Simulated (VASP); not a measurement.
# A slab model of a single sheet of Mg2Al2Se5, part 3 of 3

How does a single sheet of Mg2Al2Se5 behave as a surface?

VASP 6.6.1; LDA; plane waves and PAW (Se, Al, Mg).

So far. Step 2 (Relaxing the slab): The run ended after 15 ionic steps, 0.026 eV below its first step, once the forces on the free atoms met EDIFFG = -0.03. Step 3 (Vacuum level and density of states): The vacuum level lies 5.21 eV above the highest filled level at the upper face; both faces agree, as the slab has next to no dipole.

### Step 4. Tunnelling image, filled states within 1 eV

A partial density over this window, at constant height above the top atom, is the Tersoff-Hamann picture of a tunnelling image.

The input, INCAR:

```
SYSTEM = Mg2Al2Se5
PREC = Normal
ENCUT = 300
EDIFF = 1E-05
NELM = 120
ISMEAR = 0
SIGMA = 0.05
LREAL = .FALSE.
ALGO = Fast
GGA = CA
NBANDS = 44
LWAVE = .FALSE.
LCHARG = .FALSE.
ISTART = 1
LPARD = .TRUE.
NBMOD = -2
EINT = -1.425 -0.405
LSEPB = .FALSE.
LSEPK = .FALSE.
```

The input, POSCAR:

```
Mg2Al2Se5
1.0
    3.8872864200      0.0000000000      0.0000000000
   -1.9436432100      3.3664887910      0.0000000000
    0.0000000000      0.0000000000     27.6849024961
Se Al Mg
5 2 2
Direct
    0.3333333330      0.6666666670      0.7255639326
    0.6666666670      0.3333333330      0.6053648442
    0.0000000000      0.0000000000      0.5000000000
    0.3333333330      0.6666666670      0.3946351558
    0.6666666670      0.3333333330      0.2744360674
    0.6666666670      0.3333333330      0.6879119663
    0.3333333330      0.6666666670      0.3120880337
    0.3333333330      0.6666666670      0.5561158290
    0.6666666670      0.3333333330      0.4438841710
```

The input, KPOINTS:

```
Automatic mesh
0
Gamma
9 9 1
0 0 0
```

The projector-augmented-wave data sets are Se, Al and Mg (LDA family, release 64).

The run starts from files that an earlier step left in the folder.

Started as:

```bash
$ mpirun -np 4 vasp_std
```

Log:

```text
[banner, memory and clock lines left out]
running    4 mpi-ranks, on    1 nodes
 distrk:  each k-point on    4 cores,    1 groups
 distr:  one band on    1 cores,    4 groups

 POSCAR found type information on POSCAR SeAlMg
 POSCAR found :  3 types and       9 ions
 LDA part: xc-table for (Slater(with rela. corr.)+CA(PZ))
 , standard interpolation
 found WAVECAR, reading the header
 POSCAR, INCAR and KPOINTS ok, starting setup
 FFT: planning ... GRIDC
 FFT: planning ... GRID_SOFT
 FFT: planning ... GRID
 reading WAVECAR
 the WAVECAR file was read successfully
Calculating partial charge density.
NDMOD =  -2
Energy range energy from INCAR:   -1.425  -0.405
No KPOINTS given: use all of them.

*****************************************************
* Parameters from pardens
*****************************************************

NBMOD is set to  -2
Selected energy range (EINT)   -1.4250  -0.4050
Selected all k-points to calculate charge density.
k-point no.    1; bands inside the range    7
  14  15  16  17  18  19  20
k-point no.    2; bands inside the range    5
  16  17  18  19  20
k-point no.    3; bands inside the range    3
  18  19  20
k-point no.    4; bands inside the range    3
  18  19  20
k-point no.    5; bands inside the range    3
  18  19  20
k-point no.    6; bands inside the range    4
  17  18  19  20
k-point no.    7; bands inside the range    2
  19  20
k-point no.    8; bands inside the range    2
  19  20
k-point no.    9; bands inside the range    2
  19  20
k-point no.   10; bands inside the range    1
  20
k-point no.   11; bands inside the range    1
  20
k-point no.   12; bands inside the range    1
  20
Finished calculating partial charge density.
VASP will stop now.
```

Elapsed: 1.2 s, on 4 MPI ranks of AMD EPYC 9R45, shared host.

From OUTCAR (step 4):

```text
The static configuration has the point symmetry D_3d.

 Found     12 irreducible k-points:

   NELECT =      40.0000    total number of electrons

[... 8 parts as in an earlier step ...]
```

Local density of states in the window along a and b. Constant height, 2.5 Å above the top atom.

Ten even steps from '0' (0.28 × 1e-4 e/Å³) to '9' (1.60 × 1e-4 e/Å³), each cell a mean:
```
11111122233444444444333222111111
11111223344555555554433222111111
11122334456667776655443322111111
11223445667778877665543322111111
12234556778888887765443221111111
22345567889999987765433221111111
23445678999999987655432211111112
33456788999999877654322111111112
34556788999998776543221110011122
34566788888887655432211000011122
34566778887766544322110000001123
34556667766654432211000000001123
34455566555443322110000000011122
33444444444332211000000000011122
23333333333221110000000000011122
22223322222111100000000000011112
22222222111110000000000000011111
11111111111110000000000000011111
11111111111111111111111111111111
11111111111111111111111111111111
11111111111222222222222111111111
11111111222233333333322221111111
```
Columns: along a (fractional) from 0 to 0.969; rows upwards: along b (fractional) from 0 to 0.969.

Partial charge density in the ca plane at fractional y = 0.333, with atoms of Se and Al and Mg within 0.2 Å of it. It is the smooth field of the valence electrons, not physical close to the nuclei.

Ten even steps from '0' (-0.10 Å⁻³) to '9' (0.19 Å⁻³), each cell a mean:
```
34444433444444334578754433333333333333333333
33344333333333334699864433333333333333333333
33333333333333334541554433333333333333333333
33333333333333334530454433333333333333333333
33344333333333334699864433333333333333333333
34444433444444334589754433333333333333333333
44555433445554433455544333333333333333333333
45665433455555433344433333333333333333333333
45665433455555443334333333333333333333333333
44555433445554433455443333333333333333333333
```
Columns run along c (16.0 Å, from fractional 0.36 to 0.94 of the cell), rows up along a (3.9 Å). Atoms in or near the plane, at fractional coordinates: Se at (0.61, 0.67), Al at (0.69, 0.67), Mg at (0.44, 0.67).

Shared out to the nearest atoms, the partial charge density (by size) has 84 % on Se; its largest share on one atom is 29 % (Se3), and it takes 4 of the 9 atoms to pass 80 %.

Between its 5th and 95th percentile the partial density varies by a factor of 4.2, which sets the contrast of the image.

### Step 5. Tunnelling image, empty states within 1 eV

A partial density over this window, at constant height above the top atom, is the Tersoff-Hamann picture of a tunnelling image.

INCAR: that of step 4 with these lines changed.

```diff
@@ -16,3 +16,3 @@
 NBMOD = -2
-EINT = -1.425 -0.405
+EINT = 0.792 1.812
 LSEPB = .FALSE.
```

POSCAR is that of step 4.

KPOINTS is that of step 4.

The run starts from files that an earlier step left in the folder.

Started as:

```bash
$ mpirun -np 4 vasp_std
```

Log:

```text
[banner, memory and clock lines left out]
 POSCAR found type information on POSCAR SeAlMg
 POSCAR found :  3 types and       9 ions
 LDA part: xc-table for (Slater(with rela. corr.)+CA(PZ))
 , standard interpolation
 found WAVECAR, reading the header
 POSCAR, INCAR and KPOINTS ok, starting setup
 FFT: planning ... GRIDC
 FFT: planning ... GRID_SOFT
 FFT: planning ... GRID
 reading WAVECAR
 the WAVECAR file was read successfully
Calculating partial charge density.
NDMOD =  -2
Energy range energy from INCAR:    0.792   1.812
No KPOINTS given: use all of them.

NBMOD is set to  -2
Selected energy range (EINT)    0.7920   1.8120
Selected all k-points to calculate charge density.
k-point no.    1; bands inside the range    2
  21  22
k-point no.    2; bands inside the range    2
  21  22
k-point no.    3; bands inside the range    0

k-point no.    4; bands inside the range    2
  21  22
k-point no.    5; bands inside the range    2
  21  22
k-point no.    6; bands inside the range    0

k-point no.    7; bands inside the range    0

k-point no.    8; bands inside the range    0

k-point no.    9; bands inside the range    1
  21
k-point no.   10; bands inside the range    0

k-point no.   11; bands inside the range    0

k-point no.   12; bands inside the range    0

Finished calculating partial charge density.
VASP will stop now.

[... 2 parts as in an earlier step ...]
```

Elapsed: 1.2 s, on 4 MPI ranks; 2.4 s of CPU time.

Parts of OUTCAR (step 5):

```text
   NELECT =      40.0000    total number of electrons

[... 8 parts as in an earlier step ...]

[... 2 further parts left out ...]
```

Local density of states in the window along a and b. Constant height, 2.5 Å above the top atom.

Ten even steps from '_' (2.09 × 1e-4 e/Å³) to '@' (2.91 × 1e-4 e/Å³), each cell a mean:
```
::::::::------------------------------------------------::::::::
::::::::::::::::::::::::::::::::::::::::::::::::::::::::::::----
----::::::::::::::....................::::::::::::::------------
----::::::::::............__..............::::::::--------------
----::::::........______________........::::::::----------------
----::::::......__________________......::::------============--
----::::......__________________......::::----========++++======
----::::....__________________....::::----====++++++++++++++====
==--::::....________________....::::--====++++************++++==
==--::::....____________......::----==++++****##########****++==
==--::::......______......::::----==++****####%%%%%%####****++==
==--::::................::----==++****##%%%%%%%%%%%%%%####**++==
==--::::............::::----==++****##%%%%@@@@@@@@@@%%####**++==
==--::::::::..::::::::--====++**####%%@@@@@@@@@@@@@@%%####**++==
----::::::::::::::----====++**####%%@@@@@@@@@@@@@@%%%%##**++++==
----::::::::::::----====++****##%%%%@@@@@@@@@@@@%%%%##****++====
----::::::::------====++++**####%%%%@@@@@@@@%%%%%%##****++====--
----::::::--------==++++****######%%%%%%%%%%######****++++==----
----::::--------====++++++****##############******++++====------
--::::----------======++++++****************++++++======--------
::::::------------========++++++++++++++++++========------------
::::::----------------======================----------------::::
```
Columns: along a (fractional) from 0 to 0.969; rows upwards: along b (fractional) from 0 to 0.969.

Partial charge density in the ca plane at fractional y = 0.333, with atoms of Se and Al and Mg within 0.2 Å of it. It is the smooth field of the valence electrons, not physical close to the nuclei.

Values in units of 1e-2 Å⁻³, 6 rows by 16 columns, each cell a mean:
```
0.0 0.0 0.0 0.0 0.0 0.0 0.1 0.9 1.1 0.2 0.1 0.1 0.1 0.1 0.0 0.1
0.0 0.0 0.0 0.0 0.0 0.0 0.1 0.9 3.4 0.2 0.1 0.1 0.1 0.1 0.0 0.2
0.0 0.0 0.0 0.0 0.0 0.0 0.1 1.1 2.8 0.2 0.1 0.2 0.1 0.1 0.0 0.2
0.0 0.0 0.0 0.0 0.0 0.0 0.2 0.8 0.9 0.3 0.1 0.1 0.1 0.1 0.0 0.1
0.0 0.0 0.0 0.0 0.0 0.0 0.3 1.3 2.1 0.8 0.2 0.1 0.1 0.0 0.1 0.1
0.0 0.0 0.0 0.0 0.0 0.0 0.3 1.1 1.7 0.7 0.1 0.1 0.1 0.0 0.1 0.1
```
Columns run along c (16.0 Å, from fractional 0.00 to 0.58 of the cell), rows up along a (3.9 Å). Atoms in or near the plane, at fractional coordinates: Se at (0.27, 0.67), Mg at (0.44, 0.67).

Shared out to the nearest atoms, the partial charge density (by size) has 51 % on Al; its largest share on one atom is 25 % (Al7), and it takes 4 of the 9 atoms to pass 80 %.

Between its 5th and 95th percentile the partial density varies by a factor of 1.3, which sets the contrast of the image.

### Step 6. Putting the energies together

This step: slab, LDA; plane waves and PAW (VASP 6.6.1).

Derived from the runs above.

Numbers from this step:

```yaml
ionisation_potential_at_the_upper_face: 5.211 eV
```

### Step 7. Slab, other settings

This step: LDA; plane waves and PAW (Se, Al, Mg) (VASP 6.6.1).

The run is repeated with some settings moved, to see what they change.

The input, INCAR:

```
SYSTEM = Mg2Al2Se5
PREC = Normal
ENCUT = 300
EDIFF = 1E-08
NELM = 120
ISMEAR = 0
SIGMA = 0.05
LREAL = .FALSE.
ALGO = Fast
GGA = CA
NBANDS = 29
LORBIT = 11
LWAVE = .FALSE.
LCHARG = .FALSE.
KPAR = 4
IDIPOL = 3
LDIPOL = .TRUE.
DIPOL = 0.5 0.5 0.5
LVHAR = .TRUE.
LVACPOTAV = .TRUE.
```

POSCAR is that of step 5.

The input, KPOINTS:

```
Automatic mesh
0
Gamma
6 6 1
0 0 0
```

Started as:

```bash
$ mpirun -np 4 vasp_std
```

Log:

```text
[... set-up lines as in an earlier step ...]
 entering main loop
       N       E                     dE             d eps       ncg     rms          rms(c)
DAV:   1     0.184287285412E+03    0.18429E+03   -0.10703E+04   406   0.688E+02
DAV:   2    -0.186320305560E+02   -0.20292E+03   -0.19771E+03   578   0.157E+02
DAV:   3    -0.427102046488E+02   -0.24078E+02   -0.23917E+02   471   0.591E+01
DAV:   4    -0.434745283699E+02   -0.76432E+00   -0.76323E+00   530   0.124E+01
DAV:   5    -0.434916423644E+02   -0.17114E-01   -0.17109E-01   519   0.175E+00    0.785E+00
RMM:   6    -0.422238437337E+02    0.12678E+01   -0.16879E+00   474   0.402E+00    0.472E+00
RMM:   7    -0.420164619748E+02    0.20738E+00   -0.19338E+00   508   0.413E+00    0.159E+00
RMM:   8    -0.419835109941E+02    0.32951E-01   -0.34567E-01   463   0.213E+00    0.429E-01
RMM:   9    -0.419745418393E+02    0.89692E-02   -0.28802E-02   513   0.708E-01    0.140E-01
RMM:  10    -0.419758923783E+02   -0.13505E-02   -0.91283E-03   547   0.306E-01    0.128E-01
RMM:  11    -0.419757902385E+02    0.10214E-03   -0.24981E-03   505   0.193E-01    0.353E-02
RMM:  12    -0.419758423510E+02   -0.52112E-04   -0.27643E-04   537   0.754E-02    0.220E-02
RMM:  13    -0.419760001061E+02   -0.15776E-03   -0.97652E-05   521   0.401E-02    0.100E-02
RMM:  14    -0.419760240370E+02   -0.23931E-04   -0.28623E-05   554   0.207E-02    0.646E-03
RMM:  15    -0.419760900099E+02   -0.65973E-04   -0.89457E-06   522   0.105E-02    0.264E-03
RMM:  16    -0.419761350268E+02   -0.45017E-04   -0.14246E-05   517   0.976E-03    0.650E-03
RMM:  17    -0.419761423348E+02   -0.73080E-05   -0.17664E-06   505   0.440E-03    0.222E-03
RMM:  18    -0.419761485106E+02   -0.61757E-05   -0.10597E-06   510   0.346E-03    0.113E-03
RMM:  19    -0.419761537366E+02   -0.52261E-05   -0.30442E-07   503   0.171E-03    0.136E-03
RMM:  20    -0.419761574690E+02   -0.37324E-05   -0.12551E-07   453   0.999E-04    0.691E-04
RMM:  21    -0.419761597386E+02   -0.22695E-05   -0.73490E-08   460   0.800E-04    0.521E-04
RMM:  22    -0.419761601167E+02   -0.37814E-06   -0.13085E-08   376   0.396E-04    0.327E-04
RMM:  23    -0.419761603525E+02   -0.23581E-06   -0.13677E-08   384   0.329E-04    0.240E-04
RMM:  24    -0.419761603754E+02   -0.22817E-07   -0.14777E-09   264   0.147E-04    0.226E-04
RMM:  25    -0.419761603882E+02   -0.12805E-07   -0.43308E-10   209   0.112E-04    0.224E-04
RMM:  26    -0.419761603889E+02   -0.74897E-09   -0.43672E-11   173   0.998E-05
 [... a notice as in an earlier step ...]

   1 F= -.41976160E+02 E0= -.41976160E+02  d E =-.930789E-15
```

Elapsed: 6.2 s, on 4 MPI ranks; peak memory 0.59 GiB.

OUTCAR, selected parts (step 7):

```text
   k-points           NKPTS =      7   k-points in BZ     NKDIM =      7   number of bands    NBANDS=     29

   NELECT =      40.0000    total number of electrons

 E-fermi :  -0.1580

 k-point     1 :       0.0000    0.0000    0.0000
  band No.  band energies     occupation
    ...
     16      -0.9844      2.00000
     17      -0.6918      2.00000
     18      -0.6918      2.00000
     19      -0.4233      2.00000
     20      -0.4233      2.00000
     21       0.8128      0.00000
     22       0.9969      0.00000
     23       2.8859      0.00000
     24       3.5668      0.00000
     25       3.7482      0.00000
    ...

  Total       -2.3427030     -2.3427030     -0.0262948      0.0000000      0.0000000      0.0000000
  in kB      -10.3600323    -10.3600323     -0.1162822      0.0000000      0.0000000      0.0000000
  external PRESSURE =      -6.9454489 kB  Pullay stress =       0.0000000 kB

 POSITION                                       TOTAL-FORCE (eV/Angst)
 -----------------------------------------------------------------------------------
     -0.00000      2.24433     20.08717         0.000000      0.000000     -0.002622
      1.94364      1.12216     16.75947        -0.000000      0.000000      0.001450
      0.00000      0.00000     13.84245         0.000000      0.000000      0.000000
     -0.00000      2.24433     10.92544         0.000000     -0.000000     -0.001450
      1.94364      1.12216      7.59774         0.000000     -0.000000      0.002622
      1.94364      1.12216     19.04478         0.000000      0.000000      0.003241
     -0.00000      2.24433      8.64013        -0.000000      0.000000     -0.003241
     -0.00000      2.24433     15.39601        -0.000000      0.000000     -0.001193
      1.94364      1.12216     12.28889        -0.000000      0.000000      0.001193
 -----------------------------------------------------------------------------------
    total drift:                                0.000000      0.000000     -0.000000

  FREE ENERGIE OF THE ION-ELECTRON SYSTEM (eV)
  ---------------------------------------------------
  free  energy   TOTEN  =       -41.9761603889 eV

  energy  without entropy=      -41.9761603889  energy(sigma->0) =      -41.97616039

[... 8 parts as in an earlier step ...]

[... 10 further parts left out ...]
```

Settings moved on purpose: EDIFF = 1E-08 and a k-mesh of 6×6×1 in place of 9×9×1. The run ended without an error; the comparison shows what it cost.

Against the run that it repeats, NBANDS also differs.

The two runs compared:

```
                    quantity  this run  the run it repeats  difference
energy at zero smearing (eV)   -41.976             -41.987      0.0110
    free energy (TOTEN) (eV)   -41.976             -41.987      0.0110
           Fermi energy (eV)    -0.158             -0.2008      0.0428
           electronic cycles        26                  22           4
```

The total energy moves by 1.2 meV an atom.

### Step 8. Summary of results

| Quantity | Value |
| --- | --- |
| ionisation potential of the slab | 5.21 eV |

What this shows: The ionisation potential is 5.21 eV at both faces. The atom that ends on top (Se) moved inwards by 0.10 Å, counted from the mean of all atoms. Semilocal band edges put the ionisation potential too low and the gap too small. The cell in the plane was kept as given and was not relaxed here. The slab has a gap, so the level below the vacuum is counted from the highest filled level.

[Lines on the potential files, build, host, timing and source positions are cut from VASP's logs without a mark.]

[Logs are printed without paths, hosts, clocks, repeated set-up lines and the standing remarks that a program may print on its own settings, such as how far it seeks lower states.]

[Hosts, paths, dates, database ids (printed as entryN), source tags and the programs' standing remarks are cut or masked in the printed files.]

[In band tables of VASP the shares of atoms and orbitals are scaled to a sum of 1 inside the atoms' spheres.]

[Runs that stopped without an error message from VASP are left out.]
